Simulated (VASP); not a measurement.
## YNi2B2C: energy above the fitted minimum against volume, fitted and tested on a withheld row

System: YNi2B2C, 1 Y, 2 Ni, 2 B and 1 C in the cell, space group I4/mmm. From the study “YNi2B2C: structure and properties in VASP”.

Method: Birch-Murnaghan fit, optB86b-vdW, DFT+U (Ni d 4 eV); plane waves and PAW (VASP 6.6.1). At optB86b-vdW + U the magnetic starts gave no state below the non-magnetic one; other levels were not tested for magnetism. With an odd electron count and no spin the cell is a metal by construction. Modes at Γ alone can't show that the crystal is stable at other wave vectors. No search among competing phases was made, and a listed structure need not be the one stable at ambient conditions. All values are for a static lattice at zero temperature.

Computed values, one withheld:

```csv
volume (Å³/atom),energy above the fitted minimum (eV/atom)
9.8291,0.02674
10.038,?
10.247,0.00294
10.457,0.00000
10.666,0.00229
10.875,0.00927
11.084,0.02052
```

Q: What energy above the fitted minimum should the row at volume = 10.038 Å³/atom hold? Fit a suitable law to the other rows.

**Law.** Energy against volume follows the Birch–Murnaghan form, which is a polynomial in the Eulerian strain: third order, a cubic in t = (V/10.457)^(−2/3) − 1. In symbols, E = c0 + c1 t + c2 t² + c3 t³, with energy above the fitted minimum in eV/atom.

**Fit.** Least squares on 6 rows gives c0 = -1.9532e-6, c1 = 0.0170206, c2 = 14.6239 and c3 = 0.626263.

```csv
volume (Å³/atom),t,computed,fit,computed − fit
9.8291,0.042147,0.02674,0.026740,0.000000
10.247,0.013616,0.00294,0.002943,-0.000003
10.457,0,0.00000,-0.000002,0.000002
10.666,-0.013106,0.00229,0.002286,0.000004
10.875,-0.025792,0.00927,0.009276,-0.000006
11.084,-0.038077,0.02052,0.020518,0.000002
```

The slope vanishes at t = -5.82e-4, so the minimum lies at V = 10.457 × (1 + t)^(−3/2) = 10.47 Å³/atom. There B = V d²E/dV² = (4/9)(1 + t)² (d²E/dt²) / V = 199 GPa.

**Prediction.** At volume = 10.038 Å³/atom, t = 0.027638, so the law predicts 0.011652 eV/atom. The computed value is 0.01165 eV/atom, within one unit of its last digit of the prediction. The row lies between fitted rows, so this is an interpolation. The miss is of the size of the rounding of the printed values.

Measured cost of this study's runs, whether or not they are used above (VASP, optB86b-vdW+U, spin-polarised, YNi2B2C, cutoff 520 eV), all on 8 MPI ranks of AMD EPYC 7R43 (Zen 3), shared host:

| run | atoms | k-mesh | runs | wall time |
| --- | --- | --- | --- | --- |
| SCF | 6 | 7×7×7 | 10 | 61 s to 1.8 min each |
| SCF | 12 | 7×7×7 | 2 | 5.4 to 8.7 min each |
| SCF | 12 | 4×7×7 | 1 | 6.4 min |
| cell relaxation | 6 | 7×7×7 | 2 | 99 s to 12 min each |
| SCF and bands | 6 | 7×7×7 | 1 | 3.1 min |
| SCF and DOS | 6 | 10×10×10 | 1 | 3 min |
| finite displacements | 6 | 9×9×9 | 1 | 29 min |

[Lines on the potential files, build, host, timing and source positions are cut from VASP's logs without a mark.]

[Logs are printed without paths, hosts, clocks, repeated set-up lines and the standing remarks that a program may print on its own settings, such as how far it seeks lower states.]

[Hosts, paths, dates, database ids (printed as entryN), source tags and the programs' standing remarks are cut or masked in the printed files.]

[A measured line is paired with the nearest computed mode of its activity, which favours agreement.]

[In band tables of VASP the shares of atoms and orbitals are scaled to a sum of 1 inside the atoms' spheres.]
